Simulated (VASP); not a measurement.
# CaBr2 (Pnnm) in VASP: electric field gradients with PBE0

Aim: the electric field gradients of CaBr2 with PBE0.

All numbers are computed with VASP 6.6.1; they aren't measurements. Logs are shortened: lines on timing, memory, paths and dates and some standing lists are left out, and cuts for length are marked.

**1. The cell of the first run**

Symmetry: Pnnm, No. 58, orthorhombic system. The conventional cell has a = 6.584 Å, b = 6.871 Å, c = 4.342 Å, α = 90.00°, β = 90.00°, γ = 90.00°. Br (site symmetry m) has 3 Ca at 2.88 to 2.90 Å and 1 Br at 3.79 Å within 3.8 Å. Ca (site symmetry 2/m) has 6 Br at 2.88 to 2.90 Å within 3.8 Å.

**2. Electric field gradients, PBE0**

Input file POSCAR:

```
CaBr2
1.0
    6.5840000000      0.0000000000      0.0000000000
    0.0000000000      6.8710000000      0.0000000000
    0.0000000000      0.0000000000      4.3420000000
Br Ca
4 2
Direct
    0.2297387320      0.8340070932      0.5000000000
    0.7702612680      0.1659929068      0.5000000000
    0.7297387320      0.6659929068      0.0000000000
    0.2702612680      0.3340070932      0.0000000000
    0.5000000000      0.5000000000      0.5000000000
    0.0000000000      0.0000000000      0.0000000000
```

Input file INCAR.step1:

```
SYSTEM = CaBr2
ALGO = Normal
EDIFF = 1E-5
ENCUT = 520
GGA = PE
ISIF = 2
ISMEAR = 0
LASPH = .TRUE.
LCHARG = .FALSE.
LREAL = .FALSE.
LUSENCCL = .FALSE.
LWAVE = .TRUE.
NBANDS = 33
NELM = 100
PREC = Accurate
SIGMA = 0.01
```

Input file INCAR.step2:

```
SYSTEM = CaBr2
AEXX = 0.25
ALGO = Normal
EDIFF = 1E-8
ENCUT = 520
GGA = PE
ISIF = 2
ISMEAR = 0
ISTART = 1
LASPH = .TRUE.
LCHARG = .FALSE.
LEFG = .TRUE.
LHFCALC = .TRUE.
LREAL = .FALSE.
LUSENCCL = .FALSE.
LWAVE = .FALSE.
NBANDS = 33
NELM = 100
PREC = Accurate
PRECFOCK = Fast
SIGMA = 0.01
```

Input file KPOINTS:

```
k-points
0
G
  2 2 3
  0 0 0
```

Potentials or basis: VASP PAW PBE potentials, release 64 (Br, Ca_sv).

On the command line:

```console
cat potpaw_PBE.64/Br/POTCAR potpaw_PBE.64/Ca_sv/POTCAR > POTCAR
cp INCAR.step1 INCAR
mpirun -np 1 vasp_std > vasp.out
cp INCAR.step2 INCAR
mpirun -np 1 vasp_std > vasp.out
```

OUTCAR:

```text
SYSTEM = CaBr2
   AEXX = 0.25
   EDIFF = 1E-8
   ENCUT = 520
   GGA = PE
   ISIF = 2
   ISMEAR = 0
   ISTART = 1
   LASPH = .TRUE.
   LHFCALC = .TRUE.
   LREAL = .FALSE.
   NELM = 100
   PREC = Accurate
   PRECFOCK = Fast

 ion  position               nearest neighbor table
   1  0.230  0.834  0.500-   6 2.88   6 2.88   5 2.90
   2  0.770  0.166  0.500-   6 2.88   6 2.88   5 2.90
   3  0.730  0.666  0.000-   5 2.88   5 2.88   6 2.90
   4  0.270  0.334  0.000-   5 2.88   5 2.88   6 2.90
   5  0.500  0.500  0.500-   3 2.88   4 2.88   3 2.88   4 2.88   1 2.90   2 2.90
   6  0.000  0.000  0.000-   1 2.88   2 2.88   1 2.88   2 2.88   3 2.90   4 2.90

  LATTYP: Found a simple orthorhombic cell.
 ALAT       =     4.3420000000
 B/A-ratio  =     1.5163519116
 C/A-ratio  =     1.5824504836

  Lattice vectors:

 A1 = (   0.0000000000,   0.0000000000,   4.3420000000)
 A2 = (   6.5840000000,   0.0000000000,   0.0000000000)
 A3 = (   0.0000000000,   6.8710000000,   0.0000000000)

Analysis of symmetry for initial positions (statically):
=====================================================================
 Subroutine PRICEL returns:
 Original cell was already a primitive cell.

 Routine SETGRP: Setting up the symmetry group for a
 simple orthorhombic supercell.

 Subroutine GETGRP returns: Found  8 space group operations
 (whereof  4 operations were pure point group operations)
 out of a pool of  8 trial point group operations.

The static configuration has the point symmetry C_2h.
 The point group associated with its full space group is D_2h.

Analysis of symmetry for dynamics (positions and initial velocities):
=====================================================================
 Subroutine PRICEL returns:
 Original cell was already a primitive cell.

 Routine SETGRP: Setting up the symmetry group for a
 simple orthorhombic supercell.

 Subroutine GETGRP returns: Found  8 space group operations
 (whereof  4 operations were pure point group operations)
 out of a pool of  8 trial point group operations.

The dynamic configuration has the point symmetry C_2h.
 The point group associated with its full space group is D_2h.

 Subroutine INISYM returns: Found  8 space group operations
 (whereof  4 operations are pure point group operations),
 and found     1 'primitive' translations

----------------------------------------------------------------------------------------

                                     Primitive cell

  volume of cell :     196.4263

  direct lattice vectors                    reciprocal lattice vectors
     6.584000000  0.000000000  0.000000000     0.151883354  0.000000000  0.000000000
     0.000000000  6.871000000  0.000000000     0.000000000  0.145539223  0.000000000
     0.000000000  0.000000000  4.342000000     0.000000000  0.000000000  0.230308614

  length of vectors
     6.584000000  6.871000000  4.342000000     0.151883354  0.145539223  0.230308614

  position of ions in fractional coordinates (direct lattice)
     0.229738732  0.834007093  0.500000000
     0.770261268  0.165992907  0.500000000
     0.729738732  0.665992907  0.000000000
     0.270261268  0.334007093  0.000000000
     0.500000000  0.500000000  0.500000000
     0.000000000  0.000000000  0.000000000

  ion indices of the primitive-cell ions
   primitive index   ion index
                 1           1
                 2           2
                 3           3
                 4           4
                 5           5
                 6           6

----------------------------------------------------------------------------------------

 KPOINTS: k-points

[... 51 lines left out ...]
   LREAL  =      F    real-space projection
   EDIFFG = 0.1E-06   stopping-criterion for IOM
   NSW    =      0    number of steps for IOM
   IBRION =     -1    ionic relax: 0-MD 1-quasi-New 2-CG
   NFREE  =      0    steps in history (QN), initial steepest desc. (CG)
   ISIF   =      2    stress and relaxation
   ISYM   =      3    0-nonsym 1-usesym 2-fastsym
   POTIM  = 0.5000    time-step for ionic-motion
   TEBEG  =    0.0;   TEEND  =   0.0 temperature during run
   PSTRESS=    0.0 pullay stress
   NELECT =      48.0000    total number of electrons
   NUPDOWN=      -1.0000    fix difference up-down
   EMIN   =  10.00;   EMAX   =-10.00  energy-range for DOS
   EFERMI =   0.00;   METHOD = LEGACY
   ISMEAR =     0;   SIGMA  =   0.01  broadening in eV -4-tet -1-fermi 0-gaus
   EFERMI_NEDOS =   21; number of points for ismear=-14 and -15
   IALGO  =     38    algorithm
   IMIX   =      1    mixing-type and parameters
     AMIX     =   0.40;   BMIX     =  1.00
     AMIX_MAG =   1.60;   BMIX_MAG =  1.00
  volume/ion in A,a.u.               =      32.74       220.92
  Fermi-wavevector in a.u.,A,eV,Ry     =   1.023502  1.934138 14.252871  1.047556
  Thomas-Fermi vector in A             =   2.157239
   LORBIT       =      0    0 simple, 1 ext, 2 COOP (PROOUT), +10 PAW based schemes
   GGA     = PE    functional components
   LHFCALC =     T    Hartree Fock is set to
   PRECFOCK=fast      Normal, Fast or Accurate (Low or Medium for compatibility)
   ENCUT4O =  -1.0   cutoff for four orbital integrals eV
   NKREDX  =     1    reduce k-point grid by
   NKREDY  =     1    reduce k-point grid by
   NKREDZ  =     1    reduce k-point grid by
   AEXX    =    0.2500 exact exchange contribution
   HFSCREEN=    0.0000 screening length (either q_TF or 0.3 A-1)
   HFSCREENC=   0.0000 screening length for correlation (either q_TF or 0.3 A-1)
   ENCUTFOCK=  -1.0 apply spherical cutoff to Coloumb kernel
   IVDW    =     0    specifies the selected vdW correction
   LEPSILON=     F    determine dielectric tensor
   LRPA    =     F    only Hartree local field effects (RPA)
 non-spin polarized calculation
 Gauss-broadening in eV      SIGMA  =   0.01
  energy-cutoff  :      520.00
  volume of cell :      196.43
 maximum number of plane-waves:      5328
 NGX is ok and might be reduce to    50
  NGX = 28; NGY = 28; NGZ = 18

 number of electron      48.0000000 magnetization

 Free energy of the ion-electron system (eV)
  ---------------------------------------------------
  ext. energy  EPLUGINS =         0.00000000
  ---------------------------------------------------
  free energy    TOTEN  =       -27.52058319 eV

  energy without entropy =      -27.52058319  energy(sigma->0) =      -27.52058319

 E-fermi :  -1.5348     XC(G=0):  -6.2598

 val. band max:       -1.6855598622   @ k =   0.0000   0.0000   0.0000
 cond. band min:       5.0185000198   @ k =   0.0000   0.0000   0.0000
 fundamental gap:      6.7040598820
 Fermi energy:        -1.5348469383

 k-point     1 :       0.0000    0.0000    0.0000
  band No.  band energies     occupation
      1     -43.6546      2.00000
      2     -43.6540      2.00000
      3     -23.2269      2.00000
      4     -23.2254      2.00000
      5     -23.1943      2.00000
      6     -23.1937      2.00000
[... 277 lines left out ...]
     32       7.3101      0.00000
     33       7.4942      0.00000

------------------------ aborting loop because EDIFF is reached ----------------------------------------

  FORCE on cell =-STRESS in cart. coord.  units (eV):
  Direction    XX          YY          ZZ          XY          YZ          ZX
  --------------------------------------------------------------------------------------
  -------------------------------------------------------------------------------------
  Total        0.8897054      0.8876114      1.0765638      0.0000000      0.0000000      0.0000000
  in kB        7.2570015      7.2399218      8.7811370      0.0000000      0.0000000      0.0000000
  external PRESSURE =       7.7593534 kB  Pullay stress =       0.0000000 kB

 VOLUME and BASIS-vectors are now :
 -----------------------------------------------------------------------------
  energy-cutoff  :      520.00
  volume of cell :      196.43
      direct lattice vectors                 reciprocal lattice vectors
     6.584000000  0.000000000  0.000000000     0.151883354  0.000000000  0.000000000
     0.000000000  6.871000000  0.000000000     0.000000000  0.145539223  0.000000000
     0.000000000  0.000000000  4.342000000     0.000000000  0.000000000  0.230308614

 POSITION                                       TOTAL-FORCE (eV/Angst)
 -----------------------------------------------------------------------------------
      1.51260      5.73046      2.17100         0.039565     -0.009561      0.000000
      5.07140      1.14054      2.17100        -0.039565      0.009561     -0.000000
      4.80460      4.57604      0.00000         0.039565      0.009561      0.000000
      1.77940      2.29496      0.00000        -0.039565     -0.009561      0.000000
      3.29200      3.43550      2.17100         0.000000      0.000000      0.000000
      0.00000      0.00000      0.00000         0.000000      0.000000      0.000000
 -----------------------------------------------------------------------------------
    total drift:                               -0.000000      0.000001      0.000000

  FREE ENERGIE OF THE ION-ELECTRON SYSTEM (eV)
  ---------------------------------------------------
  free  energy   TOTEN  =       -27.5205831948 eV

  energy  without entropy=      -27.5205831948  energy(sigma->0) =      -27.52058319

 Electric field gradients (V/A^2)
---------------------------------------------------------------------
 ion       V_xx      V_yy      V_zz      V_xy      V_xz      V_yz
---------------------------------------------------------------------
   1     -14.689   -12.743    27.431   -93.726     0.000     0.000
   2     -14.689   -12.743    27.431   -93.726    -0.000     0.000
   3     -14.689   -12.743    27.432    93.726    -0.000    -0.000
   4     -14.689   -12.743    27.432    93.726    -0.000    -0.000
   5       3.101     4.593    -7.694    -0.018     0.000    -0.000
   6       3.101     4.594    -7.694     0.018     0.000    -0.000
---------------------------------------------------------------------

 Electric field gradients after diagonalization (V/A^2)
 (convention: |V_zz| > |V_xx| > |V_yy|)
----------------------------------------------------------------------
 ion       V_xx      V_yy      V_zz     asymmetry (V_yy - V_xx)/ V_zz
----------------------------------------------------------------------
   1      80.016    27.431  -107.447       0.489
   2      80.016    27.431  -107.447       0.489
   3      80.016    27.432  -107.447       0.489
   4      80.016    27.432  -107.447       0.489
   5       4.594     3.101    -7.694       0.194
   6       4.594     3.101    -7.694       0.194
----------------------------------------------------------------------

           NMR quadrupolar parameters

 Cq : quadrupolar parameter    Cq=e*Q*V_zz/h
 eta: asymmetry parameters     (V_yy - V_xx)/ V_zz
 Q  : nuclear electric quadrupole moment in mb (millibarn)
----------------------------------------------------------------------
 ion       Cq(MHz)       eta       Q (mb)
----------------------------------------------------------------------
   1      -0.260       0.489       1.000
   2      -0.260       0.489       1.000
   3      -0.260       0.489       1.000
   4      -0.260       0.489       1.000
   5      -0.019       0.194       1.000
   6      -0.019       0.194       1.000
----------------------------------------------------------------------
```

Wall time 1.7 min (1 × NVIDIA H100 80GB with 1 thread of AMD EPYC 7R13 (Zen 3), shared host); peak memory 1.3 GiB.

What came out:

- Free energy: -27.5206 eV
- Pressure: 0.8 GPa
- Largest force: 0.041 eV/Å
- Band gap on the k mesh: 6.70 eV
- Largest electric field gradient by atom: Br -107.4; Ca -7.7 V/Å²

Forces in eV/Å, atoms in the order of the input:
```
Br   0.040 -0.010  0.000
Br  -0.040  0.010  0.000
Br   0.040  0.010  0.000
Br  -0.040 -0.010  0.000
Ca   0.000  0.000  0.000
Ca   0.000  0.000  0.000
```

Levels at points of the mesh, in eV from the valence-band top:
| k point | band 20 | band 21 | band 22 | band 23 | band 24 | band 25 | band 26 | band 27 | band 28 | band 29 |
| --- | --- | --- | --- | --- | --- | --- | --- | --- | --- | --- |
| (0.00, 0.00, 0.00) | -1.12 | -0.36 | -0.04 | -0.02 | 0.00 | 6.70 | 6.78 | 7.43 | 7.89 | 8.03 |
| (0.50, 0.00, 0.00) | -1.08 | -0.69 | -0.69 | -0.10 | -0.10 | 7.30 | 7.30 | 8.12 | 8.12 | 8.25 |
| (0.00, 0.50, 0.00) | -1.19 | -0.74 | -0.74 | -0.25 | -0.25 | 7.26 | 7.26 | 8.08 | 8.08 | 8.34 |
| (0.50, 0.50, 0.00) | -0.77 | -0.61 | -0.61 | -0.57 | -0.57 | 7.19 | 7.19 | 8.05 | 8.05 | 8.13 |

Electric field gradients, principal values (V/Å²):
```
atom   least  middle  greatest (by size)
1 Br  27.431  80.016            -107.447
2 Br  27.431  80.016            -107.447
3 Br  27.432  80.016            -107.447
4 Br  27.432  80.016            -107.447
5 Ca   3.101   4.594              -7.694
6 Ca   3.101   4.594              -7.694
```

Caveat: the k points lie up to 0.48 Å⁻¹ apart; without QUAD_EFG the Cq values of the log hold for a quadrupole moment of 1 mb, not for the nuclei; the PAW data sets were made with another functional, which shifts forces and pressure a little; an odd mesh through Γ misses points on the zone boundary, where band edges can lie.
